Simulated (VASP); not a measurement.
# NiAsRh (Pmmn) in VASP: further runs, part 2 of 2

VASP 6.6.1. Earlier steps stand in the parts before.

**4. Single point, PBEsol (uniaxial strain along a: -1.5 %, then relaxed in part)**

The input, INCAR:

```
ALGO = Fast
EDIFF = 1E-6
ENCUT = 520
GGA = PS
ISIF = 2
ISMEAR = 0
LASPH = T
LCHARG = F
LREAL = F
LWAVE = F
NBANDS = 39
NELM = 80
PREC = Accurate
SIGMA = 0.1
```

The input, KPOINTS:

```
k-points
0
Gamma
  10 10 6
```

The input, POSCAR:

```
NiAsRh
1.0
    3.5046465755      0.0000000000      0.0000000000
    0.0000000000      3.5856883504      0.0000000000
    0.0000000000      0.0000000000      6.1250602054
Ni As Rh
2 2 2
Direct
    0.0000000000      0.0000000000      0.0011567058
    0.5000000000      0.5000000000     -0.0011567058
    0.0000000000      0.5000000000      0.2520716722
    0.5000000000      0.0000000000      0.7479283278
    0.0000000000      0.5000000000      0.6379961708
    0.5000000000      0.0000000000      0.3620038292
```

Command:

```bash
$ cat potpaw_PBE.64/Ni/POTCAR potpaw_PBE.64/As/POTCAR potpaw_PBE.64/Rh_pv/POTCAR > POTCAR
$ mpirun -np 1 vasp_std > vasp.out
```

It took 11 min on 1 thread of Intel Xeon Platinum 8375C at 2.90GHz (Ice Lake), shared host; peak memory 0.48 GiB.

Results (log left out):

* Free energy: -41.4080 eV
* Pressure: 1.2 GPa
* Largest force: 0.019 eV/Å
* Band gap on the k mesh: zero (bands 30 and 31 overlap by 1.27 eV)

Forces on the atoms (eV/Å):
```
Ni   0.000  0.000  0.003
Ni   0.000  0.000 -0.003
As   0.000  0.000  0.019
As   0.000  0.000 -0.019
Rh   0.000  0.000  0.016
Rh   0.000  0.000 -0.016
```

Stress tensor (GPa, compression positive):
```
2.52 0.00 0.00
0.00 0.40 0.00
0.00 0.00 0.66
```

Levels at points of the mesh, in eV from the Fermi level:
| k point | band 28 | band 29 | band 30 | band 31 | band 32 | band 33 |
| --- | --- | --- | --- | --- | --- | --- |
| (0.00, 0.00, 0.00) | -1.09 | -1.04 | -0.92 | -0.40 | 2.37 | 2.57 |
| (0.50, 0.00, 0.00) | -1.31 | -0.88 | -0.88 | 0.63 | 0.63 | 3.41 |
| (0.00, 0.50, 0.00) | -1.28 | -0.91 | -0.91 | 0.50 | 0.50 | 3.44 |
| (0.50, 0.50, 0.00) | -1.06 | -0.29 | -0.29 | 0.91 | 0.91 | 1.26 |
| (0.00, 0.00, 0.50) | -0.98 | -0.40 | 0.88 | 1.09 | 1.42 | 1.59 |
| (0.50, 0.00, 0.50) | -1.03 | -0.93 | -0.93 | 1.73 | 1.73 | 3.47 |
| (0.00, 0.50, 0.50) | -1.14 | -0.92 | -0.92 | 1.58 | 1.58 | 3.54 |
| (0.50, 0.50, 0.50) | -1.05 | -0.72 | -0.72 | 1.08 | 1.08 | 1.09 |

Caveat: the cell differs from its parent crystal (uniaxial strain along a: -1.5 %, then relaxed in part); the PAW data sets were made with another functional, which shifts forces and pressure a little.

**5. Single point, PBEsol (uniaxial strain along a: +4.5 %, then relaxed in part)**

The input, INCAR:

```
ALGO = Fast
EDIFF = 1E-6
ENCUT = 520
GGA = PS
ISIF = 2
ISMEAR = 0
LASPH = T
LCHARG = T
LELF = T
LREAL = F
LVHAR = T
LWAVE = F
NBANDS = 39
NELM = 100
PREC = Accurate
SIGMA = 0.1
```

KPOINTS is that of step 4.

The input, POSCAR:

```
NiAsRh
1.0
    3.7181275852      0.0000000000      0.0000000000
    0.0000000000      3.4769437501      0.0000000000
    0.0000000000      0.0000000000      6.0576911502
Ni As Rh
2 2 2
Direct
    0.0000000000      0.0000000000     -0.0029218985
    0.5000000000      0.5000000000      0.0029218985
    0.0000000000      0.5000000000      0.2508665654
    0.5000000000      0.0000000000      0.7491334346
    0.0000000000      0.5000000000      0.6388093576
    0.5000000000      0.0000000000      0.3611906424
```

Potentials or basis: VASP PAW PBE potentials, release 64 (Ni, As, Rh_pv).

Command:

```bash
$ cat potpaw_PBE.64/Ni/POTCAR potpaw_PBE.64/As/POTCAR potpaw_PBE.64/Rh_pv/POTCAR > POTCAR
$ mpirun -np 1 vasp_std > vasp.out
```

OUTCAR:

```text
EDIFF = 1E-6
   ENCUT = 520
   GGA = PS
   ISIF = 2
   ISMEAR = 0
   LASPH = T
   LREAL = F
   NELM = 100
   PREC = Accurate

 ion  position               nearest neighbor table
   1  0.000  0.000  0.997-   3 2.32   3 2.32   4 2.39   4 2.39   2 2.55   2 2.55   2 2.55   2 2.55
                             5 2.78   5 2.78   6 2.88   6 2.88
   2  0.500  0.500  0.003-   4 2.32   4 2.32   3 2.39   3 2.39   1 2.55   1 2.55   1 2.55   1 2.55
                             6 2.78   6 2.78   5 2.88   5 2.88
   3  0.000  0.500  0.251-   1 2.32   1 2.32   5 2.35   2 2.39   2 2.39   6 2.63   6 2.63   6 2.63
                             6 2.63
   4  0.500  0.000  0.749-   2 2.32   2 2.32   6 2.35   1 2.39   1 2.39   5 2.63   5 2.63   5 2.63
                             5 2.63
   5  0.000  0.500  0.639-   3 2.35   4 2.63   4 2.63   4 2.63   4 2.63   1 2.78   1 2.78   2 2.88
                             2 2.88   6 3.05   6 3.05   6 3.05   6 3.05
   6  0.500  0.000  0.361-   4 2.35   3 2.63   3 2.63   3 2.63   3 2.63   2 2.78   2 2.78   1 2.88
                             1 2.88   5 3.05   5 3.05   5 3.05   5 3.05

  LATTYP: Found a simple orthorhombic cell.
 ALAT       =     3.4769437501
 B/A-ratio  =     1.0693666198
 C/A-ratio  =     1.7422459452

  Lattice vectors:

 A1 = (   0.0000000000,  -3.4769437501,   0.0000000000)
 A2 = (   3.7181275852,   0.0000000000,   0.0000000000)
 A3 = (   0.0000000000,   0.0000000000,   6.0576911502)

Analysis of symmetry for initial positions (statically):
=====================================================================
 Subroutine PRICEL returns:
 Original cell was already a primitive cell.

 Routine SETGRP: Setting up the symmetry group for a
 simple orthorhombic supercell.

 Subroutine GETGRP returns: Found  8 space group operations
 (whereof  4 operations were pure point group operations)
 out of a pool of  8 trial point group operations.

The static configuration has the point symmetry C_2v.
 The point group associated with its full space group is D_2h.

Analysis of symmetry for dynamics (positions and initial velocities):
=====================================================================
[... 140 lines left out ...]
  volume/ion in A,a.u.               =      13.05        88.08
  Fermi-wavevector in a.u.,A,eV,Ry     =   1.498013  2.830834 30.532054  2.244043
  Thomas-Fermi vector in A             =   2.609827
   LORBIT       =      0    0 simple, 1 ext, 2 COOP (PROOUT), +10 PAW based schemes
   GGA     = PS    functional components
   LHFCALC =     F    Hartree Fock is set to
   AEXX    =    0.0000 exact exchange contribution
   IVDW    =     0    specifies the selected vdW correction
   LEPSILON=     F    determine dielectric tensor
   LRPA    =     F    only Hartree local field effects (RPA)
 non-spin polarized calculation
 RMM-DIIS sequential band-by-band and
 Gauss-broadening in eV      SIGMA  =   0.10
  energy-cutoff  :      520.00
  volume of cell :       78.31
 maximum number of plane-waves:      2132
 NGX is ok and might be reduce to    28
   NGX = 13   NGY = 13   NGZ = 23

 number of electron      59.9999960 magnetization

 Free energy of the ion-electron system (eV)
  ---------------------------------------------------
  ext. energy  EPLUGINS =         0.00000000
  ---------------------------------------------------
  free energy    TOTEN  =       -41.34510941 eV

  energy without entropy =      -41.34275911  energy(sigma->0) =      -41.34393426

 E-fermi :  10.3779     XC(G=0): -13.1182

 val. band max:       10.3088775370   @ k =   0.2000   0.1000   0.5000
 cond. band min:      10.3918834987   @ k =   0.0000   0.2000   0.5000
 fundamental gap:      0.0830059617
 Fermi energy:        10.3779370972

 k-point     1 :       0.0000    0.0000    0.0000
  band No.  band energies     occupation
      1     -36.0700      2.00000
      2     -36.0212      2.00000
      3     -35.8755      2.00000
      4     -35.8063      2.00000
      5     -35.8031      2.00000
      6     -35.7449      2.00000
[... 997 lines left out ...]
     38      16.2487      0.00000
     39      20.1476      0.00000

 [... further k-points ...]
[... 5 lines left out ...]
  --------------------------------------------------------------------------------------
  -------------------------------------------------------------------------------------
  Total       -3.2236084      0.1729890      0.2990012      0.0000000      0.0000000      0.0000000
  in kB      -65.9513637      3.5391582      6.1172253      0.0000000      0.0000000      0.0000000
  external PRESSURE =     -18.7649934 kB  Pullay stress =       0.0000000 kB

 VOLUME and BASIS-vectors are now :
 -----------------------------------------------------------------------------
  energy-cutoff  :      520.00
  volume of cell :       78.31
      direct lattice vectors                 reciprocal lattice vectors
     3.718127585  0.000000000  0.000000000     0.268952578  0.000000000  0.000000000
     0.000000000  3.476943750  0.000000000     0.000000000  0.287608909  0.000000000
     0.000000000  0.000000000  6.057691150     0.000000000  0.000000000  0.165079397

 POSITION                                       TOTAL-FORCE (eV/Angst)
 -----------------------------------------------------------------------------------
      0.00000      0.00000      6.03999         0.000000      0.000000     -0.009952
      1.85906      1.73847      0.01770         0.000000      0.000000      0.009952
      0.00000      1.73847      1.51967         0.000000      0.000000      0.016701
      1.85906      0.00000      4.53802         0.000000      0.000000     -0.016701
      0.00000      1.73847      3.86971         0.000000      0.000000      0.020804
      1.85906      0.00000      2.18798         0.000000      0.000000     -0.020804
 -----------------------------------------------------------------------------------
    total drift:                                0.000000      0.000000      0.000000

  FREE ENERGIE OF THE ION-ELECTRON SYSTEM (eV)
  ---------------------------------------------------
  free  energy   TOTEN  =       -41.3451094127 eV

  energy  without entropy=      -41.3427591116  energy(sigma->0) =      -41.34393426
```

OSZICAR:

```text
N       E                     dE             d eps       ncg     rms          rms(c)
DAV:   1     0.607991893456E+03    0.60799E+03   -0.31047E+04 11784   0.183E+03
DAV:   2     0.270332559316E+01   -0.60529E+03   -0.58148E+03 11477   0.482E+02
DAV:   3    -0.426825909452E+02   -0.45386E+02   -0.42563E+02 12472   0.141E+02
DAV:   4    -0.440679555615E+02   -0.13854E+01   -0.13733E+01 13010   0.245E+01
DAV:   5    -0.441087427317E+02   -0.40787E-01   -0.40777E-01 15004   0.429E+00    0.230E+01
RMM:   6    -0.517223609783E+02   -0.76136E+01   -0.53342E+01 13370   0.548E+01    0.335E+01
RMM:   7    -0.416606554434E+02    0.10062E+02   -0.13788E+01 11267   0.320E+01    0.567E+00
RMM:   8    -0.413637747095E+02    0.29688E+00   -0.14312E+00 11287   0.841E+00    0.389E+00
RMM:   9    -0.413428566363E+02    0.20918E-01   -0.27095E-01 12389   0.321E+00    0.634E-01
RMM:  10    -0.413471586063E+02   -0.43020E-02   -0.62859E-02 13080   0.129E+00    0.703E-01
RMM:  11    -0.413460649596E+02    0.10936E-02   -0.17767E-02 12568   0.107E+00    0.416E-01
RMM:  12    -0.413454274706E+02    0.63749E-03   -0.48987E-03 13047   0.452E-01    0.139E-01
RMM:  13    -0.413451281486E+02    0.29932E-03   -0.24139E-03 12394   0.234E-01    0.788E-02
RMM:  14    -0.413450993501E+02    0.28798E-04   -0.37130E-04 13345   0.141E-01    0.327E-02
RMM:  15    -0.413451104613E+02   -0.11111E-04   -0.18811E-04 13943   0.766E-02    0.265E-02
RMM:  16    -0.413451102763E+02    0.18496E-06   -0.54957E-05 14099   0.326E-02    0.131E-02
RMM:  17    -0.413451094127E+02    0.86355E-06   -0.57534E-06 10957   0.155E-02
   1 F= -.41345109E+02 E0= -.41343934E+02  d E =-.235030E-02
```

stdout:

```text
POSCAR found type information on POSCAR NiAsRh
 POSCAR found :  3 types and       6 ions
 scaLAPACK will be used
 -----------------------------------------------------------------------------
|                                                                             |
|                                                                             |
|     You enforced a specific xc type in the INCAR file but a different       |
|     I HOPE YOU KNOW WHAT YOU ARE DOING!                                     |
|                                                                             |
 -----------------------------------------------------------------------------

 LDA part: xc-table for (Slater+PW92), standard interpolation
 POSCAR, INCAR and KPOINTS ok, starting setup
 FFT: planning ... GRIDC
 FFT: planning ... GRID_SOFT
 FFT: planning ... GRID
 WAVECAR not read
 entering main loop
```

Run time: 5.2 min. Hardware: 1 thread of Intel Xeon Platinum 8488C (Sapphire Rapids), shared host; peak memory 0.48 GiB.

What came out:

- Free energy: -41.3451 eV
- Pressure: -1.9 GPa
- Largest force: 0.021 eV/Å
- Band gap on the k mesh: zero (bands 30 and 31 overlap by 1.27 eV)

Forces on the atoms (eV/Å):
```
Ni   0.000  0.000 -0.010
Ni   0.000  0.000  0.010
As   0.000  0.000  0.017
As   0.000  0.000 -0.017
Rh   0.000  0.000  0.021
Rh   0.000  0.000 -0.021
```

Caveat: the cell differs from its parent crystal (uniaxial strain along a: +4.5 %, then relaxed in part); the stress differs along the axes, from -7 to 1 GPa; the PAW data sets were made with another functional, which shifts forces and pressure a little. Spin polarisation is off, so any magnetic state and its effect on volume and gap are missing.

**6. Single point, PBEsol (uniaxial strain along a: +3.0 %)**

The input, INCAR:

```
PREC = Accurate
ENCUT = 520
EDIFF = 1E-7
ISMEAR = 0
SIGMA = 0.1
LREAL = F
LASPH = T
NELM = 100
ALGO = Fast
ISIF = 2
LWAVE = F
LCHARG = F
GGA = PS
NBANDS = 39
```

The input, KPOINTS:

```
regular mesh
0
Gamma
  10 10 6
```

The input, POSCAR:

```
NiAsRh
1.0
    3.6647573327      0.0000000000      0.0000000000
    0.0000000000      3.5313317017      0.0000000000
    0.0000000000      0.0000000000      6.0573364643
Ni As Rh
2 2 2
Direct
    0.0000000000      0.0000000000     -0.0010819277
    0.5000000000      0.5000000000      0.0010819277
    0.0000000000      0.5000000000      0.2513565180
    0.5000000000      0.0000000000      0.7486434820
    0.0000000000      0.5000000000      0.6385298639
    0.5000000000      0.0000000000      0.3614701361
```

Potentials or basis: VASP PAW PBE potentials, release 64 (Ni, As, Rh_pv).

Command:

```bash
$ cat potpaw_PBE.64/Ni/POTCAR potpaw_PBE.64/As/POTCAR potpaw_PBE.64/Rh_pv/POTCAR > POTCAR
$ mpirun -np 1 vasp_std > vasp.out
```

Run time: 7.1 min. Hardware: 1 thread of Intel Xeon Platinum 8488C (Sapphire Rapids), shared host; peak memory 0.48 GiB.

Results (log left out):

```yaml
Free_energy: -41.3820 eV
Pressure: -2.1 GPa
Largest_force: 0.091 eV/Å
Band_gap_on_the_k_mesh: zero (bands 30 and 31 overlap by 1.34 eV)
```

Forces in eV/Å, atoms in the order of the input:
```
Ni   0.000  0.000 -0.023
Ni   0.000  0.000  0.023
As   0.000  0.000 -0.091
As   0.000  0.000  0.091
Rh   0.000  0.000  0.086
Rh   0.000  0.000 -0.086
```

Stress tensor (GPa, compression positive):
```
-5.23  0.00  0.00
 0.00 -1.42  0.00
 0.00  0.00  0.36
```

Levels at points of the mesh, in eV from the Fermi level:
```csv
k point,band 26,band 27,band 28,band 29,band 30,band 31,band 32,band 33,band 34,band 35
"(0.00, 0.00, 0.00)",-1.17,-1.13,-1.10,-1.09,-0.90,-0.48,2.22,2.47,2.60,3.81
"(0.50, 0.00, 0.00)",-1.59,-1.22,-1.22,-0.84,-0.84,0.49,0.49,3.23,3.23,5.20
"(0.00, 0.50, 0.00)",-1.33,-1.25,-1.25,-0.80,-0.80,0.68,0.68,3.19,3.19,4.80
"(0.50, 0.50, 0.00)",-1.67,-1.03,-1.03,-0.32,-0.32,0.81,0.81,1.23,1.23,2.45
"(0.00, 0.00, 0.50)",-1.43,-1.10,-0.90,-0.48,0.86,1.19,1.31,1.58,2.33,3.98
"(0.50, 0.00, 0.50)",-1.70,-1.09,-1.09,-0.87,-0.87,1.62,1.62,3.40,3.40,3.89
"(0.00, 0.50, 0.50)",-1.64,-0.95,-0.95,-0.88,-0.88,1.82,1.82,3.28,3.28,3.65
"(0.50, 0.50, 0.50)",-1.61,-1.02,-1.02,-0.73,-0.73,0.98,0.98,0.98,0.98,4.89
```

Caveat: the cell differs from its parent crystal (uniaxial strain along a: +3.0 %); the stress differs along the axes, from -5 to 0 GPa; the PAW data sets were made with another functional, which shifts forces and pressure a little. Spin polarisation is off, so any magnetic state and its effect on volume and gap are missing.

**7. Overview**

```tsv
cell	further INCAR settings	gap on the mesh (eV)	pressure (GPa)	largest force (eV/Å)
a = 3.505, b = 3.571, c = 6.126 Å, 6 atoms, atomic positions A	ALGO = Fast; EDIFF = 1e-06; NBANDS = 39	none	2.1	0.11
a = 3.451, b = 3.614, c = 6.150 Å, 6 atoms, atomic positions B	ALGO = Fast; EDIFF = 1e-07; NBANDS = 39	none	1.9	0.02
a = 3.505, b = 3.586, c = 6.125 Å, 6 atoms, atomic positions C	ALGO = Fast; EDIFF = 1e-06; NBANDS = 39	none	1.2	0.02
a = 3.718, b = 3.477, c = 6.058 Å, 6 atoms, atomic positions D	ALGO = Fast; EDIFF = 1e-06; NBANDS = 39	none	-1.9	0.02
a = 3.665, b = 3.531, c = 6.057 Å, 6 atoms, atomic positions E	ALGO = Fast; EDIFF = 1e-07; NBANDS = 39	none	-2.1	0.09
```

Alike in all rows: task single point; level PBEsol; potentials or basis VASP PAW PBE potentials, release 64 (Ni, As, Rh_pv); no spin polarisation; k mesh 10 × 10 × 6; cutoff (eV) 520; smearing gaussian 0.1 eV.

Caveats: the PAW data sets were made with another functional, which shifts forces and pressure a little; the stress differs along the axes, from -7 to 1 GPa (at least some runs); the stress differs along the axes, from -5 to 0 GPa (at least some runs).

Total energies depend on the potentials used, so only differences within one code and one set of settings carry meaning.

The gap in the log of VASP goes by the Fermi energy; the results here count the filled bands.